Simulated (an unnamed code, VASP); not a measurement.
# Te2Pd (Merenskyite) in two plane-wave programs, part 2 of 2

Wanted: the spread between two codes on one cell, functional and k mesh.

VASP 6.6.1 and the unnamed code.

So far: The structure; VASP: zone-centre phonons, LDA.

The database entry behind the starting cell has ideal inner coordinates that were not refined, so it need not match the best structure at ambient conditions.

## (3) the unnamed code: zone-centre phonons, LDA

Level of this step: the unnamed code beside VASP: Kohn-Sham DFT, plane waves, LDA (unnamed code).

The unnamed code runs on its default PAW (the set named soft_2) files.

The same cell, functional (in two slightly different forms), mesh and smearing now go to the unnamed code, which takes its cutoff from its data sets.

input.yaml reads:

```yaml
crystal:
  lattice:
    - [4.0365, 0.0, 0.0]
    - [-2.01825, 3.4957115424, 0.0]
    - [0.0, 0.0, 5.1262]
  atoms:
    - { symbol: Te, position: [0.6666666667, 0.3333333333, 0.7374262716] }
    - { symbol: Te, position: [0.3333333333, 0.6666666667, 0.2625737284] }
    - { symbol: Pd, position: [0.0, 0.0, 0.0] }
hamiltonian:
  xc: lda
  pseudopotentials: { kind: paw }
kpoints:
  mp_grid: { grid: [10, 10, 8] }
scf:
  occupations: { method: methfessel_paxton, width: 0.15 }
phonons:
  method: dfpt
  qpoints: [[0, 0, 0]]
```

Started as:

```sh
> dft run input.yaml --threads 4 --pin off --max-ram 9216MiB --backend cpu --events-out ev --progress --plain --runs-dir out
```

Numbers of over 12 decimals in the logs are rounded to 6 here.

What it wrote:

```text
Engine: dft, aarch64-unknown-linux-gnu
Pseudopotentials: kind: paw
Pseudopotential: Te, paw, valence charge 16, recommended cutoff 420 eV (normal), Te.paw
Pseudopotential: Pd, paw, valence charge 18, recommended cutoff 420 eV (normal), Pd.paw
Functional definition: SPW92
  exchange = slater_x
  correlation = pw_c
Crystal: 3 atoms, lattice volume = 72.333 Å³
Basis set: ecut = 420 eV, 1409 PW (Γ), exchange–correlation on 54×54×72 points (8 copies of the dense FFT grid, shifted against one another)
Bands: 30, of which v1, the nominal top of the filled ones, is band 25 counted from 1 (24 counted from 0)
Symmetry: 12 space group operations
k-points: 227 of 800 (irreducible under 2 space group operations, time reversal used)
Non-local potential: Te, projectors of the file, l = 0: 2, l = 1: 2, l = 2: 2, l = 3: 2
Non-local potential: Pd, projectors of the file, l = 0: 2, l = 1: 2, l = 2: 2, l = 3: 1
PAW form: soft (Blöchl's): semilocal exchange-correlation on the pseudo side does not see the compensation charge
PAW frozen core: Te, regenerated for the run's functional, and the local potential with it (the file was generated under x = pbe(κ = 0.804, μ = 0.219515), c = pbe(β = 0.066725))
PAW frozen core: Pd, regenerated for the run's functional, and the local potential with it (the file was generated under x = pbe(κ = 0.804, μ = 0.219515), c = pbe(β = 0.066725))
PAW one-centre angular grid: Te, 590 points (default); XC on 64 Gauss nodes
PAW one-centre angular grid: Pd, 590 points (default); XC on 64 Gauss nodes
Initial density: superposition of atomic densities (neutral atoms: chi_scale 0, normalization atom), corrected by the library's trained network
Initial wavefunctions: pseudopotential atomic-orbital guess
Functional: x = slater, c = lda
SCF iter   1: F=—  HF=-20500.114132 eV  |F-HF|=—  |Δ(HF+E_count)|=         —  Δρ=9.24e-3  dr2=6.72e-2  ethr=1.77e-3  ⟨swp⟩=5.9  Hψ=28878  notcnv=0
preconditioner: auto → LDOS  [metal: Δε(μ)=0.012 eV  Ē_g=8.839 eV  σ=0.150 eV  W_gap=0.07  n_scr=22 (ndim 8)  ℏωp=20.5 eV  f_vac=0.012  D(μ)=1.54/eV (n_scr^D=8)  β→1.0]
SCF iter   2: F=—  HF=-20500.106263 eV  |F-HF|=—  |Δ(HF+E_count)|=   7.87e-3  S|Δr|=    0.00e0  Δρ=4.66e-3  dr2=1.33e-2  ethr=1.34e-4  ⟨swp⟩=3.0  Hψ=14724  notcnv=0
preconditioner: auto → Kerker (q_TF=auto, 2.565 Å⁻¹)  [metal: Δε(μ)=0.019 eV  Ē_g=8.876 eV  σ=0.150 eV  W_gap=0.11  n_scr=22 (ndim 8)  ℏωp=20.5 eV  f_vac=0.009  D(μ)=1.55/eV (n_scr^D=8)  β→0.5]
SCF iter   3: F=—  HF=-20500.102119 eV  |F-HF|=—  |Δ(HF+E_count)|=   4.14e-3  S|Δr|=    0.00e0  Δρ=9.64e-4  dr2=9.38e-4  ethr=2.66e-5  ⟨swp⟩=3.0  Hψ=13065  notcnv=0
SCF iter   4: F=—  HF=-20500.101876 eV  |F-HF|=—  |Δ(HF+E_count)|=   2.43e-4  S|Δr|=    0.00e0  Δρ=1.78e-4  dr2=6.16e-5  ethr=1.88e-6  ⟨swp⟩=2.0  Hψ=8668  notcnv=0
SCF iter   5: F=—  HF=-20500.101858 eV  |F-HF|=—  |Δ(HF+E_count)|=   1.76e-5  S|Δr|=    0.00e0  Δρ=4.94e-5  dr2=3.65e-6  ethr=1.23e-7  ⟨swp⟩=2.0  Hψ=9236  notcnv=0
SCF iter   6: F=—  HF=-20500.101853 eV  |F-HF|=—  |Δ(HF+E_count)|=   5.61e-6  S|Δr|=    0.00e0  Δρ=2.01e-5  dr2=6.79e-7  ethr=7.31e-9  ⟨swp⟩=3.0  Hψ=12889  notcnv=0
SCF iter   7: F=—  HF=-20500.101853 eV  |F-HF|=—  |Δ(HF+E_count)|=   1.67e-7  S|Δr|=    0.00e0  Δρ=6.78e-6  dr2=6.82e-8  ethr=1.36e-9  ⟨swp⟩=2.4  Hψ=8574  notcnv=0
SCF iter   8: F=—  HF=-20500.101853 eV  |F-HF|=—  |Δ(HF+E_count)|=   1.65e-8  S|Δr|=    0.00e0  Δρ=1.77e-6  dr2=3.82e-9  ethr=1.36e-10  ⟨swp⟩=2.0  Hψ=8838  notcnv=0
SCF iter   9: F=—  HF=-20500.101853 eV  |F-HF|=—  |Δ(HF+E_count)|=  4.55e-10  S|Δr|=    0.00e0  Δρ=7.02e-7  dr2=5.08e-10  ethr=7.64e-12  ⟨swp⟩=2.8  Hψ=12193  notcnv=0
SCF iter  10: F=—  HF=-20500.101853 eV  |F-HF|=—  |Δ(HF+E_count)|=  8.37e-11  S|Δr|=    0.00e0  Δρ=1.95e-7  dr2=3.69e-11  ethr=1.02e-12  ⟨swp⟩=2.2  Hψ=11320  notcnv=0
SCF iter  11: F=-20500.101853 eV  HF=-20500.101853 eV  |F-HF|=0.00e0  |Δ(HF+E_count)|=  3.64e-12  S|Δr|=    0.00e0  Δρ=5.31e-8  dr2=1.96e-12  ethr=1.00e-12  ⟨swp⟩=7.7  Hψ=30558  notcnv=0
SCF 1 converged in 11 iterations: F = -20500.101853 eV  dr2 = 1.96e-12
  greatest PAW one-centre occupation: 0.999 electrons in one spin orbital (limit 2), on the Te atom at site 1 (counted from 0), in its partial waves of l = 2
DFPT response loops at Γ: preconditioner auto → Kerker (q_TF=auto, 2.565 Å⁻¹) (partly filled bands, converged f_vac=0.008); β = 1.00, the filter's whole step (`scf.mixing.beta` (0.50) is not read by the response loops under this deck's `scf.mixing.preconditioner`; to damp them name `kerker` or `kerker_dos`, under which they read `scf.mixing.beta`, and type it under 1.00, their step now; both keys bind the ground state too); Broyden in place of MSR1
SCF converged after 11 iterations
Stability not checked: this state was not tested for a lower state beside it, because cold or Methfessel-Paxton smearing, or corrected tetrahedra, fill the levels in a way that the test cannot read (fill_not_monotonic; see scf.lower_state_search)
Free energy (F): -20500.101853 eV
Harris-Foulkes:  -20500.101853 eV  (|F-HF|=0.00e0)
Internal energy: -20500.100691 eV  (E = F + TS)
E sigma→0 (E₀):  -20500.101562 eV
Entropy (-TS):   -0.001162 eV (-0.387 meV/atom)
Fermi energy:    12.710766 eV
--- Per-component energies (eV) ---
  E_band       = -690.652298
  E_kinetic    = 879.051324
  E_local      = -4749.084247  (includes V_loc(G=0)·N_el)
  E_nonlocal   = -387.141090
  E_hartree    = 2543.479721
  E_xc         = -416.880538
  E_vxc        = -423.024914  (∫ρ·V_xc dr)
  E_paw        = -12643.101969  (= ΣΔE_a)
  E_vpaw       = -1097.412606  (= ΣTr[D̂ρ^β])
  E_aug_tail   = -0.000202  (compensation charges beyond the density's cutoff)
  E_ewald      = -5728.461747
  E_core_change = 2.038056  (= ΣΔE_core)
  E_smearing   = -0.001162  (= −TS)
  E_closure    = -0.000000  (closes the sum)
  Σ components = -20500.101853   (vs F -20500.101853, Δ=0.00e0)
--- Band table (eV; the first three rows and the last of 227) ---
  k-point 0: bands = [... 21 lower, 10.3853, 12.6548, 12.6548, 13.4520, 13.4520, 14.6291, 15.7428, 17.8334, ... 1 higher]
  k-point 1: bands = [... 21 lower, 10.4035, 12.4584, 12.4584, 13.6920, 13.6920, 14.2194, 15.8854, 18.1076, ... 1 higher]
  k-point 2: bands = [... 21 lower, 10.4670, 12.1502, 12.1502, 13.3251, 14.1207, 14.1207, 16.3163, 18.5937, ... 1 higher]
  k-point 226: bands = [... 21 lower, 9.5926, 9.9727, 10.5854, 11.4006, 13.1486, 13.7191, 17.2719, 18.3047, ... 1 higher]
--- Phonons (Γ-DFPT): 4 representative perturbations + reference, on 227 of 800 k-points (Σ response iterations 12) ---
  k mesh reduced under 2 symmetry operations, with k and −k counted as one. Each operation leaves every solved perturbation unchanged. A smaller set is not used because it would not reduce the number of displacements times k-points to solve
  ASR residual: 1.398e-4 → 0.000e0 eV/Å²; symmetrization residual: 4.296e-5 eV/Å²
  ASR residual per site (eV/Å²): 1.40e-4 1.40e-4 1.28e-4
  Γ frequencies (cm⁻¹): 0.00 0.00 0.00 70.74 70.74 131.55 172.92 183.98 183.98
  non-analytic LO–TO correction: not included (Born effective charges unavailable; polar crystals: no LO–TO splitting at Γ)
--- Phonons (arbitrary-q DFPT): 1 explicit q-point ---
  q = [0, 0, 0] (of the zone-centre solve; hermiticity 9.17e-6, symmetrization 1.33e-6): -0.00 -0.00 0.00 70.74 70.74 131.55 172.92 183.98 183.98
  sum rule: each row above includes the acoustic sum rule's correction from the zone centre's row sums; it moved no ω² by more than (0.57 cm⁻¹)²
```

Run time: 67 s. Hardware: 4 threads of Arm Neoverse V1, shared host; peak memory 1.7 GiB; 4.2 min of CPU time.

## (4) Differences

Known differences besides the PAW data sets themselves: the two LDA forms differ slightly; the data sets hold 50 valence electrons in the unnamed code (default PAW (the set named soft_2) files) and 22 in VASP; the cutoff is 420 eV in the unnamed code and 450 eV in VASP; the unnamed code makes its cores anew for this functional, VASP keeps those of its LDA data sets. Total energies have different zeros and are not compared.

Compared:

```tsv
quantity	unnamed code	VASP	difference
mode 4 to 5 (cm⁻¹)	70.7	70.5	+0.28 %
mode 6 (cm⁻¹)	131.6	132.2	-0.46 %
mode 7 (cm⁻¹)	172.9	172.8	+0.07 %
mode 8 to 9 (cm⁻¹)	184.0	184.2	-0.09 %
```

## (5) the unnamed code: zone-centre phonons, PBE

Second derivatives magnify differences that forces hide, and they need a tight electronic threshold. The cell compared in this pair holds 75.91 Å³, against 72.33 Å³ for the pair before.

input.yaml, the sections that differ from step 3:

```yaml
crystal:
  lattice:
    - [4.0970305337, 0.0, 0.0]
    - [-2.0485152668, 3.5481325222, 0.0]
    - [0.0, 0.0, 5.2219477907]
  atoms:
    - { symbol: Te, position: [0.6666666667, 0.3333333333, 0.7378535548] }
    - { symbol: Te, position: [0.3333333333, 0.6666666667, 0.2621464452] }
    - { symbol: Pd, position: [0.0, 0.0, 0.0] }
hamiltonian:
  xc: pbe
  pseudopotentials: { kind: paw }
# kpoints, scf, phonons: as in step 3
```

What it wrote:

```text
[...]
Crystal: 3 atoms, lattice volume = 75.910 Å³
Basis set: ecut = 420 eV, 1433 PW (Γ), exchange–correlation on 60×60×72 points (8 copies of the dense FFT grid, shifted against one another)
Bands: 30, of which v1, the nominal top of the filled ones, is band 25 counted from 1 (24 counted from 0)
Symmetry: 12 space group operations
k-points: 227 of 800 (irreducible under 2 space group operations, time reversal used)
[...]
k-point 226: bands = [... 21 lower, 9.1987, 9.5464, 10.1335, 10.8673, 12.5498, 13.0804, 16.6581, 17.7605, ... 1 higher]
[...]
ASR residual: 1.533e-4 → 0.000e0 eV/Å²; symmetrization residual: 2.713e-5 eV/Å²
  ASR residual per site (eV/Å²): 1.53e-4 1.53e-4 7.80e-5
  Γ frequencies (cm⁻¹): 0.00 0.00 0.00 63.83 63.83 121.57 165.59 174.81 174.81
[...]
--- Phonons (arbitrary-q DFPT): 1 explicit q-point ---
[...]
[key lines of the parts left out:]
SCF converged after 9 iterations
Free energy (F): -20933.751457 eV
Fermi energy:    12.132433 eV
```

Elapsed: 68 s, on 4 threads; peak memory 1.8 GiB.

## (6) VASP: zone-centre phonons, PBE

The same cell, functional, mesh and smearing now go to VASP, with its own data sets and cutoff.

INCAR reads:

```
SYSTEM = Te2Pd
PREC = Accurate
ENCUT = 450
EDIFF = 1E-08
NELM = 100
ISMEAR = 1
SIGMA = 0.15
LREAL = .FALSE.
ALGO = Normal
GGA = PE
NBANDS = 17
LORBIT = 11
LWAVE = .FALSE.
LCHARG = .FALSE.
KPAR = 4
IBRION = 8
ISIF = 2
```

POSCAR reads:

```
Te2Pd
1.0
    4.0970305337      0.0000000000      0.0000000000
   -2.0485152668      3.5481325222      0.0000000000
    0.0000000000      0.0000000000      5.2219477907
Te Pd
2 1
Direct
    0.6666666667      0.3333333333      0.7378535548
    0.3333333333      0.6666666667      0.2621464452
    0.0000000000      0.0000000000      0.0000000000
```

KPOINTS reads:

```
Automatic mesh
0
Gamma
10 10 8
0 0 0
```

PAW data sets: Te and Pd (PBE family, release 64).

Started as:

```sh
> mpirun -np 4 vasp_std
```

What it wrote:

```text
[banner, memory and clock lines left out]
running    4 mpi-ranks, on    1 nodes
[...]
LDA part: xc-table for (Slater+PW92), standard interpolation
 POSCAR, INCAR and KPOINTS ok, starting setup
[...]
entering main loop
       N       E                     dE             d eps       ncg     rms          rms(c)
DAV:   1     0.960886577467E+02    0.96089E+02   -0.83309E+03  3204   0.967E+02
DAV:   2    -0.876783410436E+01   -0.10486E+03   -0.10200E+03  3954   0.194E+02
DAV:   3    -0.126504892311E+02   -0.38827E+01   -0.38547E+01  3856   0.389E+01
DAV:   4    -0.127065282326E+02   -0.56039E-01   -0.56026E-01  4454   0.485E+00
[...]
DAV:  16    -0.124977035416E+02   -0.70063E-07   -0.18170E-08  2956   0.130E-03    0.403E-04
DAV:  17    -0.124977035611E+02   -0.19530E-07   -0.47973E-09  1729   0.516E-04    0.146E-04
DAV:  18    -0.124977035604E+02    0.77694E-09   -0.48524E-10  1699   0.195E-04
   1 F= -.12497704E+02 E0= -.12497496E+02  d E =-.623645E-03
 Linear response reoptimize wavefunctions to high precision
[...]
RMM:  11    -0.258038066003E+00   -0.14577E-06   -0.16645E-08 13497   0.853E-05    0.139E-05
RMM:  12    -0.258038211343E+00   -0.14534E-06   -0.21762E-08 14515   0.455E-05    0.138E-06
RMM:  13    -0.258038201872E+00    0.94707E-08   -0.44628E-09 13657   0.253E-05    0.153E-06
 first order change of Fermi-energy  -0.46196E-04
 force on displaced ion       3 direction 1 :  -8.383   0.000   0.000
 Linear response progress:
  Degree of freedom:   4/  4
       N       E                     dE             d eps       ncg     rms          rms(c)
RMM:   1    -0.268220903814E+00   -0.26822E+00   -0.27040E-01  5431   0.338E+00
RMM:   2    -0.264548270167E+00    0.36726E-02   -0.60263E-03  4808   0.511E-01    0.153E-01
RMM:   3    -0.264710775797E+00   -0.16251E-03   -0.18122E-04  5136   0.974E-02    0.927E-02
RMM:   4    -0.265185889543E+00   -0.47511E-03   -0.31851E-04  5207   0.101E-01    0.160E-02
[...]
RMM:  12    -0.265093749644E+00   -0.11973E-07   -0.10487E-08  5659   0.431E-05    0.315E-06
RMM:  13    -0.265093765687E+00   -0.16043E-07   -0.10248E-09  5769   0.262E-05    0.203E-06
RMM:  14    -0.265093760018E+00    0.56684E-08    0.12024E-10  5076   0.219E-05    0.872E-07
 first order change of Fermi-energy  -0.19175E-03
 force on displaced ion       3 direction 3 :   0.000  -0.000  -7.545
 Linear response finished
```

From OUTCAR (step 6):

```text
  Total        0.0039236      0.0039236     -0.0009217      0.0000000      0.0000000      0.0000000
  in kB        0.0828127      0.0828127     -0.0194541      0.0000000      0.0000000      0.0000000
  external PRESSURE =       0.0487237 kB  Pullay stress =       0.0000000 kB

 POSITION                                       TOTAL-FORCE (eV/Angst)
 -----------------------------------------------------------------------------------
      2.04852      1.18271      3.85303        -0.000000     -0.000000      0.001858
     -0.00000      2.36542      1.36892         0.000000      0.000000     -0.001858
      0.00000      0.00000      0.00000        -0.000000      0.000000      0.000000
 -----------------------------------------------------------------------------------
    total drift:                                0.000000     -0.000000     -0.000000

[... 1 part as in an earlier step ...]

[... 1 further part left out ...]
```

## (7) Differences

What differs besides the data sets and the points named for the pairs above, as far as they apply: VASP leaves aspherical gradient terms in its spheres out (LASPH is not set), the unnamed code keeps them. Total energies have different zeros and are not compared.

The two programs side by side:

```tsv
quantity	unnamed code	VASP	difference
mode 4 to 5 (cm⁻¹)	63.8	62.5	+2.18 %
mode 6 (cm⁻¹)	121.6	121.3	+0.25 %
mode 7 (cm⁻¹)	165.6	165.2	+0.23 %
mode 8 to 9 (cm⁻¹)	174.8	174.2	+0.35 %
```

## (8) Summary of results

* difference in mode 6 (zone-centre phonons, LDA): -0.46 %
* difference in mode 4 to 5 (zone-centre phonons, PBE): 2.2 %

In words: The difference in mode 4 to 5 is 2.2 % (zone-centre phonons, PBE), within the 3 % picked in this series as the mark of a large difference. 1 further run on this material is not shown. Differences of this kind measure data sets and numerical settings, not the functional's error against experiment.

[Lines on the potential files, build, host, timing and source positions are cut from VASP's logs without a mark.]

[Logs are printed without paths, hosts, clocks, repeated set-up lines and the standing remarks that a program may print on its own settings, such as how far it seeks lower states.]

[Hosts, paths, dates, database ids (printed as entryN), source tags and the programs' standing remarks are cut or masked in the printed files.]
